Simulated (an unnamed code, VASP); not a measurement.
# Cross-check of SnS2 (Berndtite-2T) between VASP and the unnamed code

Aim: how closely do two programs agree when they are given the same cell, functional and k mesh? The cell is taken from a series of runs on this material, whose earlier steps may have relaxed, scaled, displaced or heated it; both programs get it as it stands.

Main program and level: unnamed code; plane waves, with VASP 6.6.1 beside it; PBEsol.

## (1) Set-up

The structure is trigonal, space group P-3m1 (No. 164). The conventional cell has a = 3.651 Å, b = 3.651 Å, c = 6.061 Å, α = 90.00°, β = 90.00°, γ = 120.00°. Nearest to Sn lie 6 S at 2.57 Å. Nearest to S lie 3 Sn at 2.57 Å. Farther neighbours and most contacts between anions are not listed.

## (2) VASP: relaxation of cell and atoms, PBEsol

The relaxed volume is the usual yardstick between codes: in a stiff, nearly cubic crystal its relative difference is about their pressure difference at one cell divided by the bulk modulus.

Lines of VASP's logs that name or quote its potential files are left out.

INCAR reads:

```
SYSTEM = SnS2
PREC = Accurate
ENCUT = 500
EDIFF = 1E-07
NELM = 120
ISMEAR = 0
SIGMA = 0.01
LREAL = .FALSE.
ALGO = Normal
GGA = PS
NBANDS = 19
LORBIT = 11
LWAVE = .FALSE.
LCHARG = .FALSE.
ISIF = 3
IBRION = 2
NSW = 80
EDIFFG = -0.005
LASPH = .TRUE.
GGA_COMPAT = .FALSE.
NELMIN = 4
EFERMI = MIDGAP
KPAR = 2
```

POSCAR reads:

```
SnS2
1.0
    3.6506780000      0.0000000000      0.0000000000
   -1.8253390000      3.1615800000      0.0000000000
    0.0000000000      0.0000000000      6.0606950000
Sn S
1 2
Direct
    0.0000000000      0.0000000000      0.0000000000
    0.3333333333      0.6666666667      0.2432638501
    0.6666666667      0.3333333333      0.7567361499
```

KPOINTS reads:

```
Automatic mesh
0
Gamma
9 9 4
0 0 0
```

The projector-augmented-wave data sets are Sn_d and S (PBE family, release 64).

On the command line:

```
$ mpirun -np 2 vasp_std
```

Numbers of over 12 decimals in the logs are rounded to 6 here.

What it wrote:

```text
[banner, memory and clock lines left out]
running    2 mpi-ranks, on    1 nodes
 distrk:  each k-point on    1 cores,    2 groups
 distr:  one band on    1 cores,    1 groups

 POSCAR found type information on POSCAR SnS
 POSCAR found :  2 types and       3 ions
|                                                                             |
|               ----> ADVICE to this user running VASP <----                  |
|                                                                             |
|     You enforced a specific xc type in the INCAR file but a different       |
|     [... a line on the potential file left out ...]
|     I HOPE YOU KNOW WHAT YOU ARE DOING!                                     |
|                                                                             |

 LDA part: xc-table for (Slater+PW92), standard interpolation
 POSCAR, INCAR and KPOINTS ok, starting setup
 FFT: planning ... GRIDC
 FFT: planning ... GRID_SOFT
 FFT: planning ... GRID
 WAVECAR not read
 entering main loop
       N       E                     dE             d eps       ncg     rms          rms(c)
DAV:   1     0.206450661879E+03    0.20645E+03   -0.12184E+04  1658   0.157E+03
DAV:   2     0.936255726158E+01   -0.19709E+03   -0.19054E+03  1745   0.396E+02
DAV:   3    -0.138201399210E+02   -0.23183E+02   -0.22639E+02  1974   0.120E+02
DAV:   4    -0.147073136126E+02   -0.88717E+00   -0.88496E+00  2032   0.243E+01
DAV:   5    -0.147298697201E+02   -0.22556E-01   -0.22553E-01  2324   0.398E+00    0.848E+00
DAV:   6    -0.143084462907E+02    0.42142E+00   -0.84868E-01  2495   0.109E+01    0.590E+00
DAV:   7    -0.142749719909E+02    0.33474E-01   -0.26484E-01  2164   0.368E+00    0.157E+00
DAV:   8    -0.142718678336E+02    0.31042E-02   -0.27622E-02  2222   0.169E+00    0.613E-01
DAV:   9    -0.142718761166E+02   -0.82831E-05   -0.21539E-03  1862   0.358E-01    0.145E-01
DAV:  10    -0.142718743207E+02    0.17959E-05   -0.29461E-04  2170   0.116E-01    0.722E-02
DAV:  11    -0.142718981013E+02   -0.23781E-04   -0.41962E-05  1787   0.394E-02    0.141E-02
DAV:  12    -0.142718993595E+02   -0.12581E-05   -0.22213E-06  2132   0.111E-02    0.118E-02
DAV:  13    -0.142719005698E+02   -0.12103E-05   -0.20845E-06  1769   0.956E-03    0.275E-03
DAV:  14    -0.142719005733E+02   -0.34856E-08   -0.92793E-08  1639   0.201E-03
   1 F= -.14271901E+02 E0= -.14271901E+02  d E =-.142719E+02
 curvature:   0.00 expect dE= 0.000E+00 dE for cont linesearch  0.000E+00
 trial: gam= 0.00000 g(F)=  0.132E-05 g(S)=  0.415E-04 ort = 0.000E+00 (trialstep = 0.100E+01)
 search vector abs. value=  0.428E-04
 bond charge predicted
       N       E                     dE             d eps       ncg     rms          rms(c)
DAV:   1    -0.142722435772E+02   -0.34301E-03   -0.78069E-03  2101   0.136E+00    0.114E-01
DAV:   2    -0.142719765238E+02    0.26705E-03   -0.48395E-04  2164   0.359E-01    0.495E-02
DAV:   3    -0.142719026662E+02    0.73858E-04   -0.20721E-04  2149   0.222E-01    0.121E-02
DAV:   4    -0.142719026643E+02    0.19395E-08   -0.11028E-05  1748   0.311E-02    0.654E-03
DAV:   5    -0.142719029689E+02   -0.30462E-06   -0.79085E-07  2518   0.948E-03    0.212E-03
DAV:   6    -0.142719032955E+02   -0.32658E-06   -0.74493E-08  1039   0.302E-03    0.428E-04
DAV:   7    -0.142719033221E+02   -0.26605E-07   -0.16915E-08   892   0.128E-03
   2 F= -.14271903E+02 E0= -.14271903E+02  d E =-.274885E-05
 trial-energy change:   -0.000003  1 .order   -0.000002   -0.000043    0.000038
 step:   0.5367(harm=  0.5283)  dis= 0.00010  next Energy=   -14.271912 (dE=-0.116E-04)
 bond charge predicted
       N       E                     dE             d eps       ncg     rms          rms(c)
DAV:   1    -0.142719861049E+02   -0.82809E-04   -0.16779E-03  2095   0.632E-01    0.530E-02
DAV:   2    -0.142719301007E+02    0.56004E-04   -0.10401E-04  2149   0.166E-01    0.230E-02
DAV:   3    -0.142719138256E+02    0.16275E-04   -0.44669E-05  2149   0.103E-01    0.558E-03
DAV:   4    -0.142719128127E+02    0.10129E-05   -0.23695E-06  1715   0.144E-02    0.302E-03
DAV:   5    -0.142719120359E+02    0.77684E-06   -0.15219E-07  1543   0.438E-03    0.105E-03
DAV:   6    -0.142719118214E+02    0.21449E-06   -0.36037E-08   862   0.191E-03    0.212E-04
DAV:   7    -0.142719118495E+02   -0.28110E-07   -0.68848E-09   835   0.973E-04
   3 F= -.14271912E+02 E0= -.14271912E+02  d E =-.112762E-04
 curvature:  -0.26 expect dE=-0.539E-06 dE for cont linesearch -0.733E-08
 trial: gam= 0.07317 g(F)=  0.201E-05 g(S)=  0.334E-07 ort =-0.109E-05 (trialstep = 0.907E+00)
 search vector abs. value=  0.211E-05
 reached required accuracy - stopping structural energy minimisation
```

From OUTCAR (step 2):

```text
ion  position               nearest neighbor table
   1  0.000  0.000  0.000-   2 2.57   3 2.57   3 2.57   2 2.57   3 2.57   2 2.57
   2  0.333  0.667  0.243-   1 2.57   1 2.57   1 2.57
   3  0.667  0.333  0.757-   1 2.57   1 2.57   1 2.57

  LATTYP: Found a hexagonal cell.
 ALAT       =     3.6506780000
 C/A-ratio  =     1.6601560039

 Subroutine GETGRP returns: Found 12 space group operations
 (whereof 12 operations were pure point group operations)

The static configuration has the point symmetry D_3d.

 Found     43 irreducible k-points:

   k-points           NKPTS =     43   k-points in BZ     NKDIM =     43   number of bands    NBANDS=     19

   dimension x,y,z NGX =    28 NGY =   28 NGZ =   48
   dimension x,y,z NGXF=    56 NGYF=   56 NGZF=   96

   ENCUT  =  500.0 eV  36.75 Ry    6.06 a.u.   6.66  6.66 11.05*2*pi/ulx,y,z

   NELECT =      26.0000    total number of electrons

 k-points in reciprocal lattice and weights: Automatic mesh
   0.00000000  0.00000000  0.00000000       0.003
   0.11111111  0.00000000  0.00000000       0.019
   0.22222222  0.00000000  0.00000000       0.019
   0.33333333  0.00000000  0.00000000       0.019
   0.44444444  0.00000000  0.00000000       0.019
   0.11111111  0.11111111  0.00000000       0.019
   0.22222222  0.11111111  0.00000000       0.037
   0.33333333  0.11111111  0.00000000       0.037
   0.44444444  0.11111111  0.00000000       0.019
[...]
0.33333333  0.22222222  0.50000000       0.037
   0.33333333  0.33333333  0.50000000       0.006

 average (electrostatic) potential at core
       1-101.9032       2 -86.1734       3 -86.1734

 E-fermi :   4.9179

 k-point     1 :       0.0000    0.0000    0.0000
  band No.  band energies     occupation
    ...
      9       3.6600      2.00000
     10       3.6600      2.00000
     11       3.9752      2.00000
     12       3.9752      2.00000
     13       4.1335      2.00000
     14       6.1662      0.00000
     15       7.8452      0.00000
     16       9.6332      0.00000
     17       9.6332      0.00000
     18      12.9147      0.00000
    ...

 k-point     2 :       0.1111    0.0000    0.0000
  band No.  band energies     occupation
    ...
      9       2.5769      2.00000
     10       3.2318      2.00000
     11       3.4418      2.00000
     12       4.1392      2.00000
     13       4.1396      2.00000
     14       6.8481      0.00000
     15       8.4668      0.00000
     16       9.3698      0.00000
     17       9.8997      0.00000
     18      12.7164      0.00000
    ...

 k-point     3 :       0.2222    0.0000    0.0000
  band No.  band energies     occupation
    ...
      9       1.1313      2.00000
     10       2.3797      2.00000
     11       2.6089      2.00000
     12       4.0652      2.00000
     13       4.1556      2.00000
     14       6.9663      0.00000
     15       8.7996      0.00000
     16      10.2708      0.00000
     17      10.3602      0.00000
     18      11.5996      0.00000
    ...

  Total       -0.0008777     -0.0008777      0.0007338     -0.0000000      0.0000000      0.0000000
  in kB       -0.0201183     -0.0201183      0.0168190     -0.0000000      0.0000000      0.0000000
  external PRESSURE =      -0.0078059 kB  Pullay stress =       0.0000000 kB

  energy-cutoff  :      500.00
  volume of cell :       69.90
      direct lattice vectors                 reciprocal lattice vectors
     3.649722314  0.000000000  0.000000000     0.273993448  0.158190185  0.000000000
    -1.824861157  3.160752352  0.000000000     0.000000000  0.316380370  0.000000000
     0.000000000 -0.000000000  6.059273120     0.000000000  0.000000000  0.165036297

 POSITION                                       TOTAL-FORCE (eV/Angst)
 -----------------------------------------------------------------------------------
      0.00000     -0.00000      0.00000         0.000000      0.000000     -0.000000
     -0.00000      2.10717      1.47391        -0.000000     -0.000000      0.004562
      1.82486      1.05358      4.58537         0.000000      0.000000     -0.004562
 -----------------------------------------------------------------------------------
    total drift:                               -0.000000     -0.000000     -0.000000

  FREE ENERGIE OF THE ION-ELECTRON SYSTEM (eV)
  ---------------------------------------------------
  free  energy   TOTEN  =       -14.2719118495 eV

  energy  without entropy=      -14.2719118495  energy(sigma->0) =      -14.27191185

 reached required accuracy - stopping structural energy minimisation

 total charge
# of ion       s       p       d       tot
------------------------------------------
    1        1.021   1.058  10.149  12.227
    2        1.360   2.314   0.000   3.674
    3        1.360   2.314   0.000   3.674
--------------------------------------------------
tot          3.741   5.686  10.149  19.576

[... 3 further parts left out ...]
```

CONTCAR:

```
SnS2
   1.00000000000000
     3.6497223143065884    0.0000000000000000    0.0000000000000000
    -1.8248611571532942    3.1607523518243270    0.0000000000000000
     0.0000000000000000   -0.0000000000000000    6.0592731199108796
  Sn              S
     1     2
Direct
     0.0000000000000000    0.0000000000000000    0.0000000000000000
     0.3333333332999970    0.6666666667000030    0.2432480836864349
     0.6666666667000030    0.3333333332999970    0.7567519163135652
```

The PAW data sets were made with PBE, which is usual practice but a small mismatch for other functionals. The run keeps the 12 symmetry operations of its start, so it cannot find a distortion of lower symmetry.

## (3) the unnamed code: relaxation of cell and atoms, PBEsol

Unnamed-code runs on norm-conserving files, of PseudoDojo where its log says so.

The same cell, functional and mesh now go to the unnamed code, which takes its cutoff from its data sets.

input.yaml reads:

```yaml
crystal:
  lattice:
    - [3.6506776386, 0.0, 0.0]
    - [-1.8253388193, 3.161579576, 0.0]
    - [0.0, 0.0, 6.0606954871]
  atoms:
    - { symbol: Sn, position: [0.0, 0.0, 0.0] }
    - { symbol: S, position: [0.3333333333, 0.6666666667, 0.2432638402] }
    - { symbol: S, position: [0.6666666667, 0.3333333333, 0.7567361598] }
kpoints:
  mp_grid: { grid: [9, 9, 4] }
hamiltonian:
  xc: pbesol
  pseudopotentials: { kind: nc, accuracy: standard }
scf:
  occupations: { method: fixed }
output:
  forces: true
  stress: true
  eigenvalues: true
relax:
  adjacent_minimum: "off"
  f_tol: 0.001
  max_steps: 60
  cell: { stress_tol: 0.01 }
```

On the command line:

```
$ dft run input.yaml --threads 8 --pin off --max-ram 14336MiB --backend cpu --events-out ev --progress --plain --runs-dir out
```

What it wrote:

```text
Engine: dft, x86_64-unknown-linux-gnu
Pseudopotentials: kind: nc
Pseudopotential: Sn, nc, valence charge 14, recommended cutoff 979.609905 eV (normal), Sn.nc.paw (PseudoDojo's, or run here from an input of PseudoDojo's; its table is named by hamiltonian.pseudopotentials.accuracy)
Pseudopotential: S, nc, valence charge 6, recommended cutoff 707.496042 eV (normal), S.nc.paw (PseudoDojo's, or run here from an input of PseudoDojo's; its table is named by hamiltonian.pseudopotentials.accuracy)
Functional definition: PBEsol
  exchange = pbesol_x
  correlation = pbesol_c
Crystal: 3 atoms, lattice volume = 69.952 Å³
Basis set: ecut = 979.609905 eV, 4867 PW (Γ), exchange–correlation on 80×80×128 points (8 copies of the dense FFT grid, shifted against one another)
Bands: 17, of which v1, the nominal top of the filled ones, is band 13 counted from 1 (12 counted from 0)
Symmetry: 12 space group operations
Space group: P-3m1 (ITA 164), of the structure as read, at distance tolerance 4.1e-5 Å
k-points: 43 of 324
Non-local potential: Sn, projectors of the file, l = 0: 2, l = 1: 2, l = 2: 2, l = 3: 2
Non-local potential: S, projectors of the file, l = 0: 2, l = 1: 2, l = 2: 2
Initial density: superposition of atomic densities (chi_scale 0.1, normalization cell, long waves kept (reshape's long-wave potential 0.10 eV rms))
Initial wavefunctions: pseudopotential atomic-orbital guess
Functional: x = pbesol(κ = 0.804, μ = 0.123457), c = pbesol(β = 0.046)
SCF iter   1: F=—  HF=-2741.476689 eV  |F-HF|=—  |Δ(HF+E_count)|=         —  Δρ=3.08e-2  dr2=8.03e-1  ethr=3.10e-3  ⟨swp⟩=5.0  Hψ=3440  notcnv=0  defer=77
preconditioner: auto → Resta (q_TF=auto, 2.313 Å⁻¹)  ε∞=3.0  [insulator: Δε(μ)=1.568 eV  Ē_g=16.134 eV  n_scr=22 (ndim 8)  ℏωp=22.6 eV  f_vac=0.015  ε∞_Penn≈3.0]
SCF iter   2: F=—  HF=-2741.281741 eV  |F-HF|=—  |Δ(HF+E_count)|=   1.95e-1  Δρ=1.56e-2  dr2=1.62e-1  ethr=3.09e-3  ⟨swp⟩=2.2  Hψ=1148  notcnv=0  defer=79
SCF iter   3: F=—  HF=-2741.254597 eV  |F-HF|=—  |Δ(HF+E_count)|=   2.71e-2  Δρ=3.00e-3  dr2=4.86e-3  ethr=6.23e-4  ⟨swp⟩=2.5  Hψ=1058  notcnv=0  defer=84
SCF iter   4: F=—  HF=-2741.255770 eV  |F-HF|=—  |Δ(HF+E_count)|=   1.17e-3  Δρ=7.27e-4  dr2=8.73e-4  ethr=1.87e-5  ⟨swp⟩=3.0  Hψ=1221  notcnv=0  defer=83
SCF iter   5: F=—  HF=-2741.255614 eV  |F-HF|=—  |Δ(HF+E_count)|=   1.56e-4  Δρ=1.40e-4  dr2=1.87e-5  ethr=3.36e-6  ⟨swp⟩=2.0  Hψ=1070  notcnv=0  defer=83
SCF iter   6: F=—  HF=-2741.255685 eV  |F-HF|=—  |Δ(HF+E_count)|=   7.02e-5  Δρ=3.51e-5  dr2=1.06e-6  ethr=7.18e-8  ⟨swp⟩=2.0  Hψ=1075  notcnv=0  defer=82
SCF iter   7: F=-2741.255687 eV  HF=-2741.255687 eV  |F-HF|=1.15e-9  |Δ(HF+E_count)|=   2.16e-6  Δρ=7.92e-6  dr2=9.70e-8  ethr=3.85e-10  ⟨swp⟩=9.9  Hψ=5066  notcnv=0
SCF 1 converged in 7 iterations: F = -2741.255687 eV  dr2 = 9.70e-8
relax step   1: F+E_penalty+E_count = -2741.25568677 eV  Δ(F+E_penalty+E_count) = +0.000e0 eV  max|allowed force component| = 3.300e-4 eV/Å  Δτ_max = 0.0000 Å  P = +0.010 GPa  Ω = 69.952 Å³  (7 SCF iters, dr2 threshold 1.00e-7 eV, accepted)
[...]
relax step   2: F+E_penalty+E_count = -2741.25568632 eV  Δ(F+E_penalty+E_count) = +4.501e-7 eV  max|allowed force component| = 2.837e-4 eV/Å  Δτ_max = 0.0006 Å  P = +0.000 GPa  Ω = 69.987 Å³  energy of the carried Pulay correction = -2.511e-6 eV  (4 SCF iters, dr2 threshold 7.54e-10 eV, accepted)
[...]
relax step   3: F+E_penalty+E_count = -2741.25568455 eV  Δ(F+E_penalty+E_count) = +1.770e-6 eV  max|allowed force component| = 1.731e-3 eV/Å  Δτ_max = 0.0010 Å  P = -0.007 GPa  Ω = 70.036 Å³  energy of the carried Pulay correction = -6.148e-6 eV  (5 SCF iters, dr2 threshold 3.36e-10 eV, accepted)
[...]
relax step   4: F+E_penalty+E_count = -2741.25568424 eV  Δ(F+E_penalty+E_count) = +3.091e-7 eV  max|allowed force component| = 6.829e-4 eV/Å  Δτ_max = 0.0004 Å  P = +0.002 GPa  Ω = 70.044 Å³  energy of the carried Pulay correction = -6.681e-6 eV  (4 SCF iters, dr2 threshold 3.04e-10 eV, accepted)
[...]
relax step   5: F+E_penalty+E_count = -2741.25569057 eV  Δ(F+E_penalty+E_count) = -6.333e-6 eV  max|allowed force component| = 6.803e-4 eV/Å  Δτ_max = 0.0000 Å  P = +0.002 GPa  Ω = 70.044 Å³  stress off target by 4.46e-3 GPa  SCF on the basis re-selected at this cell (its energy is not comparable with the rows above)  (9 SCF iters)
basis re-selected at this cell: Δ(F+E_penalty+E_count) = -6.333e-6 eV, ΔP = +0.000 GPa vs the last step (what re-selecting the basis moved, of the pressure what is left beyond the Pulay correction that the steps carried, after the strain that the cell walked since its last selection, with what the two solves' SCF thresholds leave and, on support functions, any second-order correction that the steps lacked; it is no m [...]
SCF converged after 9 iterations
Free energy (F): -2741.255691 eV
Harris-Foulkes:  -2741.255691 eV  (|F-HF|=9.09e-13)
Internal energy: -2741.255691 eV  (E = F + TS)
E sigma→0 (E₀):  -2741.255691 eV
Fermi energy:    6.062946 eV
--- Per-component energies (eV) ---
  E_band       = -127.276422
  E_kinetic    = 1494.815546
  E_local      = -1752.274370  (includes V_loc(G=0)·N_el)
  E_nonlocal   = -986.941301
  E_hartree    = 812.063016
  E_xc         = -766.814642
  E_vxc        = -507.002336  (∫ρ·V_xc dr)
  E_ewald      = -1542.103940
  E_smearing   = -0.000000  (= −TS)
  E_closure    = -0.000000  (closes the sum)
  Σ components = -2741.255691   (vs F -2741.255691, Δ=0.00e0)
--- Forces (eV/Å), atoms counted from 1 ---
  atom   1  Sn     0.00000000     0.00000000     0.00000000
  atom   2  S      0.00000000     0.00000000     0.00068032
  atom   3  S      0.00000000    -0.00000000    -0.00068032
  max |Σ_I F_I| component: 5.26e-31 eV/Å
--- Stress (GPa, compression-positive) ---
        0.001326      -0.000000       0.000000
        0.000000       0.001326       0.000000
        0.000000       0.000000       0.004464
  P = ⅓ Tr σ = 0.0024 GPa (0.024 kbar)
--- Band table (eV; the first three rows and the last of 43) ---
  k-point 0: bands = [... 9 lower, 5.5391, 5.8560, 5.8560, 6.0181, 8.0206, 9.7135, 11.4897, 11.4897]
  k-point 1: bands = [... 9 lower, 5.5055, 5.5055, 5.9074, 5.9074, 8.6535, 9.7426, 11.3929, 11.3929]
  k-point 2: bands = [... 9 lower, 5.4789, 5.4789, 5.9521, 5.9521, 9.0941, 9.7642, 11.3007, 11.3007]
  k-point 42: bands = [... 9 lower, 2.1524, 2.6281, 5.7273, 5.7273, 9.0677, 11.4693, 11.4693, 13.2085]
--- Relaxed structure (4 steps of the walk, 4 accepted, 1 SCFs on fresh bases) ---
  F+E_penalty+E_count = -2741.25569057 eV   max|allowed force component| = 6.803e-4 eV/Å   (the final SCF, on the basis selected at the relaxed cell)
  cell:  # Å, volume = 70.0438 Å³
    - [3.650614, 0.0, 0.0]
    - [-1.825307, 3.161524, 0]
    - [0.0, 0, 6.068864]
  atoms:
    - { symbol: Sn, position: [0, 0, 0] }
    - { symbol: S, position: [0.333333, 0.666667, 0.242944] }
    - { symbol: S, position: [0.666667, 0.333333, 0.757056] }
```

The job ended after 8.9 s (8 threads of Intel Xeon Platinum 8259CL at 2.50GHz (Skylake/Cascade Lake), shared host; peak memory 0.72 GiB).

Reading the cycles: dr2 is the Hartree energy of the density residual (eV), the measure of convergence; HF is the Harris–Foulkes estimate of the energy, which meets the free energy F at convergence.

## (4) Side by side

Known differences besides the potentials themselves: fixed occupations in the unnamed code, narrow Gaussian smearing in VASP; the cutoff is 979.61 eV in the unnamed code and 500 eV in VASP; the unnamed code adds a Pulay correction to the stress that steers its cell, VASP none. Total energies have different zeros and are not compared.

Both answers:

| quantity | unnamed code | VASP | difference |
| --- | --- | --- | --- |
| volume (Å³) | 70.04 | 69.90 | +0.21 % |
| edge a after relaxation, in the typed setting (Å) | 3.651 | 3.650 | +0.02 % |
| edge c after relaxation, in the typed setting (Å) | 6.069 | 6.059 | +0.16 % |

(Continued in part 2 of 2.)

[Lines on the potential files, build, host, timing and source positions are cut from VASP's logs without a mark.]

[Logs are printed without paths, hosts, clocks, repeated set-up lines and the standing remarks that a program may print on its own settings, such as how far it seeks lower states.]

[Hosts, paths, dates, database ids (printed as entryN), source tags and the programs' standing remarks are cut or masked in the printed files.]

[VASP runs that did not converge can be left out without a line of their own.]
